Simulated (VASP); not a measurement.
# CaHBr (P4/nmm) in VASP: single point with r2SCAN

Aim: the single point of CaHBr with r2SCAN.

Everything below comes from runs of VASP 6.6.1. Logs are shortened: lines on timing, memory, paths and dates and some standing lists are left out, and cuts for length are marked.

**1. The cell of the first run**

The structure is tetragonal, space group P4/nmm (No. 129). Conventional cell: a = 3.843 Å, b = 3.843 Å, c = 7.880 Å, α = 90.00°, β = 90.00°, γ = 90.00°. Within 2.9 Å of Ca (site symmetry 4mm) lie 4 H at 2.22 Å. H (site symmetry -4m2) has 4 Ca at 2.22 Å and 4 H at 2.72 Å within 2.9 Å. Within 4.2 Å of Br (site symmetry 4mm) lie 6 Ca at 3.10 to 4.18 Å and 4 H at 3.23 Å and 8 Br at 3.82 to 3.84 Å.

**2. Single point, r2SCAN**

The input, POSCAR:

```
CaHBr
1.0
    3.8430550000      0.0000000000      0.0000000000
    0.0000000000      3.8430550000      0.0000000000
    0.0000000000      0.0000000000      7.8803560000
Ca H Br
2 2 2
Direct
    0.0000000000      0.5000000000      0.1400000000
    0.5000000000      0.0000000000      0.8600000000
    0.0000000000      0.0000000000      0.0000000000
    0.5000000000      0.5000000000      0.0000000000
    0.0000000000      0.5000000000      0.6700000000
    0.5000000000      0.0000000000      0.3300000000
```

The input, INCAR.step1:

```
PREC = Accurate
ENCUT = 520
ISMEAR = -1
SIGMA = 0.1
LREAL = False
LASPH = True
NELM = 100
NBANDS = 27
GGA = PE
ALGO = Normal
EDIFF = 1E-4
LWAVE = True
LCHARG = False
```

The input, INCAR.step2:

```
PREC = Accurate
ENCUT = 520
EDIFF = 1E-6
ISMEAR = -1
SIGMA = 0.1
LREAL = False
LASPH = True
NELM = 100
ALGO = Normal
ISIF = 2
LWAVE = False
LCHARG = False
METAGGA = R2SCAN
LMIXTAU = True
NBANDS = 27
ISTART = 1
```

The input, KPOINTS:

```
regular mesh
0
Gamma
  7 7 4
```

Potentials or basis: VASP PAW PBE potentials, release 64 (Ca_sv, H, Br).

Started as:

```console
cat potpaw_PBE.64/Ca_sv/POTCAR potpaw_PBE.64/H/POTCAR potpaw_PBE.64/Br/POTCAR > POTCAR
cp INCAR.step1 INCAR
mpirun -np 1 vasp_std > vasp.out
cp INCAR.step2 INCAR
mpirun -np 1 vasp_std > vasp.out
```

OUTCAR:

```text
PREC = Accurate
   ENCUT = 520
   EDIFF = 1E-6
   ISMEAR = -1
   LREAL = False
   LASPH = True
   NELM = 100
   ISIF = 2
   METAGGA = R2SCAN
   ISTART = 1

 ion  position               nearest neighbor table
   1  0.000  0.500  0.140-
   2  0.500  0.000  0.860-
   3  0.000  0.000  0.000-
   4  0.500  0.500  0.000-
   5  0.000  0.500  0.670-
   6  0.500  0.000  0.330-

  LATTYP: Found a simple tetragonal cell.
 ALAT       =     3.8430550000
 C/A-ratio  =     2.0505446839

  Lattice vectors:

 A1 = (   3.8430550000,   0.0000000000,   0.0000000000)
 A2 = (   0.0000000000,   3.8430550000,   0.0000000000)
 A3 = (   0.0000000000,   0.0000000000,   7.8803560000)

Analysis of symmetry for initial positions (statically):
=====================================================================
 Subroutine PRICEL returns:
 Original cell was already a primitive cell.

 Routine SETGRP: Setting up the symmetry group for a
 simple tetragonal supercell.

 Subroutine GETGRP returns: Found 16 space group operations
 (whereof  8 operations were pure point group operations)
 out of a pool of 16 trial point group operations.

The static configuration has the point symmetry D_2d.
 The point group associated with its full space group is D_4h.

Analysis of symmetry for dynamics (positions and initial velocities):
=====================================================================
 Subroutine PRICEL returns:
 Original cell was already a primitive cell.

 Routine SETGRP: Setting up the symmetry group for a
 simple tetragonal supercell.

 Subroutine GETGRP returns: Found 16 space group operations
 (whereof  8 operations were pure point group operations)
 out of a pool of 16 trial point group operations.

The dynamic configuration has the point symmetry D_2d.
 The point group associated with its full space group is D_4h.

 Subroutine INISYM returns: Found 16 space group operations
 (whereof  8 operations are pure point group operations),
 and found     1 'primitive' translations

----------------------------------------------------------------------------------------

                                     Primitive cell

  volume of cell :     116.3855

  direct lattice vectors                    reciprocal lattice vectors
     3.843055000  0.000000000  0.000000000     0.260209651  0.000000000  0.000000000
     0.000000000  3.843055000  0.000000000     0.000000000  0.260209651  0.000000000
     0.000000000  0.000000000  7.880356000     0.000000000  0.000000000  0.126897820

  length of vectors
     3.843055000  3.843055000  7.880356000     0.260209651  0.260209651  0.126897820

  position of ions in fractional coordinates (direct lattice)
     0.000000000  0.500000000  0.140000000
     0.500000000  0.000000000  0.860000000
     0.000000000  0.000000000  0.000000000
     0.500000000  0.500000000  0.000000000
     0.000000000  0.500000000  0.670000000
     0.500000000  0.000000000  0.330000000

  ion indices of the primitive-cell ions
   primitive index   ion index
                 1           1
                 2           2
                 3           3
                 4           4
                 5           5
                 6           6

----------------------------------------------------------------------------------------

 KPOINTS: regular mesh

Automatic generation of k-mesh.
 Grid dimensions read from file:
 generate k-points for:    7    7    4

 Generating k-lattice:

  Cartesian coordinates                     Fractional coordinates (reciprocal lattice)
     0.037172807  0.000000000  0.000000000     0.142857143  0.000000000  0.000000000
     0.000000000  0.037172807  0.000000000     0.000000000  0.142857143  0.000000000
     0.000000000  0.000000000  0.031724455     0.000000000  0.000000000  0.250000000

  Length of vectors
     0.037172807  0.037172807  0.031724455

  Shift w.r.t. Gamma in fractional coordinates (k-lattice)
     0.000000000  0.000000000  0.000000000

 Subroutine IBZKPT returns following result:
 ===========================================

 Found     30 irreducible k-points:

 Following reciprocal coordinates:
            Coordinates               Weight
  0.000000  0.000000  0.000000      1.000000
  0.142857  0.000000  0.000000      4.000000
  0.285714  0.000000  0.000000      4.000000
  0.428571  0.000000  0.000000      4.000000
  0.142857  0.142857  0.000000      4.000000
  0.285714  0.142857  0.000000      8.000000
[... 16 lines left out ...]
  0.285714  0.000000  0.500000      4.000000
  0.428571  0.000000  0.500000      4.000000
 [... further k-points ...]
   k-points           NKPTS =     30   k-points in BZ     NKDIM =     30   number of bands    NBANDS=     27
   number of dos      NEDOS =    301   number of ions     NIONS =      6
   total plane-waves  NPLWV =  54000
   dimension x,y,z NGX =    30 NGY =   30 NGZ =   60
   dimension x,y,z NGXF=    60 NGYF=   60 NGZF=  120
   ions per type =               2   2   2
   NGX,Y,Z   is equivalent  to a cutoff of  12.98, 12.98, 12.66 a.u.
   NGXF,Y,Z  is equivalent  to a cutoff of  25.96, 25.96, 25.32 a.u.
 SYSTEM =  unknown system
   PREC   = accura    normal or accurate (medium, high low for compatibility)
   ISTART =      1    job   : 0-new  1-cont  2-samecut
   ICHARG =      0    charge: 1-file 2-atom 10-const
   ISPIN  =      1    spin polarized calculation?
   LNONCOLLINEAR =      F non collinear calculations
   LSORBIT =      F    spin-orbit coupling
   LASPH  =      T    aspherical Exc in radial PAW
   ENCUT  =  520.0 eV  38.22 Ry    6.18 a.u.   7.15  7.15 14.65*2*pi/ulx,y,z
   NELM   =    100;   NELMIN=  2; NELMDL=  0     # of ELM steps
   EDIFF  = 0.1E-05   stopping-criterion for ELM
   LREAL  =      F    real-space projection
   EDIFFG = 0.1E-04   stopping-criterion for IOM
   NSW    =      0    number of steps for IOM
   IBRION =     -1    ionic relax: 0-MD 1-quasi-New 2-CG
   NFREE  =      0    steps in history (QN), initial steepest desc. (CG)
   ISIF   =      2    stress and relaxation
   ISYM   =      2    0-nonsym 1-usesym 2-fastsym
   POTIM  = 0.5000    time-step for ionic-motion
   TEBEG  =    0.0;   TEEND  =   0.0 temperature during run
   PSTRESS=    0.0 pullay stress
   NELECT =      36.0000    total number of electrons
   NUPDOWN=      -1.0000    fix difference up-down
   EMIN   =  10.00;   EMAX   =-10.00  energy-range for DOS
   EFERMI =   0.00;   METHOD = LEGACY
   ISMEAR =    -1;   SIGMA  =   0.10  broadening in eV -4-tet -1-fermi 0-gaus
   EFERMI_NEDOS =   21; number of points for ismear=-14 and -15
   IALGO  =     38    algorithm
   IMIX   =      4    mixing-type and parameters
     AMIX     =   0.40;   BMIX     =  1.00
     AMIX_MAG =   1.60;   BMIX_MAG =  1.00
  volume/ion in A,a.u.               =      19.40       130.90
  Fermi-wavevector in a.u.,A,eV,Ry     =   1.107157  2.092224 16.677984  1.225797
  Thomas-Fermi vector in A             =   2.243668
   LORBIT       =      0    0 simple, 1 ext, 2 COOP (PROOUT), +10 PAW based schemes
   METAGGA = R2SCAN    functional components
   LHFCALC =     F    Hartree Fock is set to
   AEXX    =    0.0000 exact exchange contribution
   IVDW    =     0    specifies the selected vdW correction
   LEPSILON=     F    determine dielectric tensor
   LRPA    =     F    only Hartree local field effects (RPA)
 non-spin polarized calculation
  energy-cutoff  :      520.00
  volume of cell :      116.39
 maximum number of plane-waves:      3156
 NGX is ok and might be reduce to    30
   NGX = 15   NGY = 15   NGZ = 29

 number of electron      36.0000009 magnetization

 Free energy of the ion-electron system (eV)
  ---------------------------------------------------
  ext. energy  EPLUGINS =         0.00000000
  ---------------------------------------------------
  free energy    TOTEN  =       -56.41895631 eV

  energy without entropy =      -56.41895631  energy(sigma->0) =      -56.41895631

 E-fermi :   2.9813     XC(G=0):  -9.3695

 val. band max:        0.8392025066   @ k =   0.0000   0.0000   0.5000
 cond. band min:       5.2175114308   @ k =   0.4286   0.4286   0.0000
 fundamental gap:      4.3783089242
 Fermi energy:         2.9812854502

 k-point     1 :       0.0000    0.0000    0.0000
  band No.  band energies     occupation
      1     -39.7939      2.00000
      2     -39.7515      2.00000
      3     -20.0739      2.00000
      4     -19.9121      2.00000
      5     -19.9121      2.00000
      6     -19.8987      2.00000
[... 19 lines left out ...]
     26       8.2249      0.00000
     27       8.4635      0.00000

 k-point     2 :       0.1429    0.0000    0.0000
  band No.  band energies     occupation
      1     -39.7905      2.00000
      2     -39.7523      2.00000
      3     -20.0697      2.00000
      4     -19.9637      2.00000
      5     -19.9050      2.00000
      6     -19.8712      2.00000
[... 19 lines left out ...]
     26       8.0525      0.00000
     27       8.2764      0.00000

 k-point     3 :       0.2857    0.0000    0.0000
  band No.  band energies     occupation
      1     -39.7816      2.00000
      2     -39.7551      2.00000
      3     -20.0679      2.00000
      4     -20.0294      2.00000
      5     -19.8862      2.00000
      6     -19.8702      2.00000
[... 19 lines left out ...]
     26       8.0038      0.00000
     27       8.5455      0.00000

 k-point     4 :       0.4286    0.0000    0.0000
  band No.  band energies     occupation
      1     -39.7707      2.00000
      2     -39.7613      2.00000
      3     -20.0792      2.00000
      4     -20.0736      2.00000
      5     -19.8809      2.00000
      6     -19.8693      2.00000
[... 19 lines left out ...]
     26       8.1630      0.00000
     27       8.4232      0.00000
[... 516 lines left out ...]
      4     -19.9645      2.00000
      5     -19.9050      2.00000
      6     -19.8718      2.00000
[... 19 lines left out ...]
     26       8.1559      0.00000
     27       8.3290      0.00000

 k-point    23 :       0.2857    0.0000    0.5000
  band No.  band energies     occupation
      1     -39.7816      2.00000
      2     -39.7552      2.00000
      3     -20.0678      2.00000
      4     -20.0303      2.00000
      5     -19.8862      2.00000
      6     -19.8695      2.00000
[... 19 lines left out ...]
     26       8.0297      0.00000
     27       8.5068      0.00000

 k-point    24 :       0.4286    0.0000    0.5000
  band No.  band energies     occupation
      1     -39.7707      2.00000
      2     -39.7613      2.00000
      3     -20.0797      2.00000
      4     -20.0743      2.00000
      5     -19.8801      2.00000
      6     -19.8689      2.00000
[... 19 lines left out ...]
     26       8.1540      0.00000
     27       8.2667      0.00000

 [... further k-points ...]
[... 5 lines left out ...]
  --------------------------------------------------------------------------------------
  -------------------------------------------------------------------------------------
  Total        1.0715179      1.0715179      0.9501361      0.0000000      0.0000000     -0.0000000
  in kB       14.7506443     14.7506443     13.0796877      0.0000000      0.0000000     -0.0000000
  external PRESSURE =      14.1936588 kB  Pullay stress =       0.0000000 kB

 VOLUME and BASIS-vectors are now :
 -----------------------------------------------------------------------------
  energy-cutoff  :      520.00
  volume of cell :      116.39
      direct lattice vectors                 reciprocal lattice vectors
     3.843055000  0.000000000  0.000000000     0.260209651  0.000000000  0.000000000
     0.000000000  3.843055000  0.000000000     0.000000000  0.260209651  0.000000000
     0.000000000  0.000000000  7.880356000     0.000000000  0.000000000  0.126897820

 POSITION                                       TOTAL-FORCE (eV/Angst)
 -----------------------------------------------------------------------------------
      0.00000      1.92153      1.10325         0.000000      0.000000      1.311421
      1.92153      0.00000      6.77711        -0.000000     -0.000000     -1.311421
      0.00000      0.00000      0.00000         0.000000     -0.000000      0.000000
      1.92153      1.92153      0.00000         0.000000      0.000000      0.000000
      0.00000      1.92153      5.27984        -0.000000     -0.000000      0.547281
      1.92153      0.00000      2.60052         0.000000     -0.000000     -0.547281
 -----------------------------------------------------------------------------------
    total drift:                                0.000000      0.000000     -0.000000

  FREE ENERGIE OF THE ION-ELECTRON SYSTEM (eV)
  ---------------------------------------------------
  free  energy   TOTEN  =       -56.4189563067 eV

  energy  without entropy=      -56.4189563066  energy(sigma->0) =      -56.41895631
```

Wall time 11 min (1 thread of AMD EPYC, shared host); peak memory 0.25 GiB.

What came out:

```yaml
Free_energy: -56.4190 eV
Pressure: 1.4 GPa
Largest_force: 1.311 eV/Å
Band_gap_on_the_k_mesh: 4.38 eV (least direct gap 4.70 eV)
```

Forces in eV/Å, atoms in the order of the input:
```
Ca   0.000  0.000  1.311
Ca   0.000  0.000 -1.311
H    0.000  0.000  0.000
H    0.000  0.000  0.000
Br   0.000  0.000  0.547
Br   0.000  0.000 -0.547
```

Stress tensor (GPa, compression positive):
```
1.48 0.00 0.00
0.00 1.48 0.00
0.00 0.00 1.31
```

Levels at points of the mesh, in eV from the valence-band top:
| k point | band 15 | band 16 | band 17 | band 18 | band 19 | band 20 | band 21 | band 22 |
| --- | --- | --- | --- | --- | --- | --- | --- | --- |
| (0.00, 0.00, 0.00) | -1.05 | -1.05 | -0.62 | -0.62 | 4.70 | 4.78 | 5.47 | 5.47 |
| (0.00, 0.00, 0.50) | -1.07 | -0.60 | -0.60 | 0.00 | 4.70 | 4.75 | 5.47 | 5.47 |

Caveat: the PAW data sets were made with another functional, which shifts forces and pressure a little; an odd mesh through Γ misses points on the zone boundary, where band edges can lie.
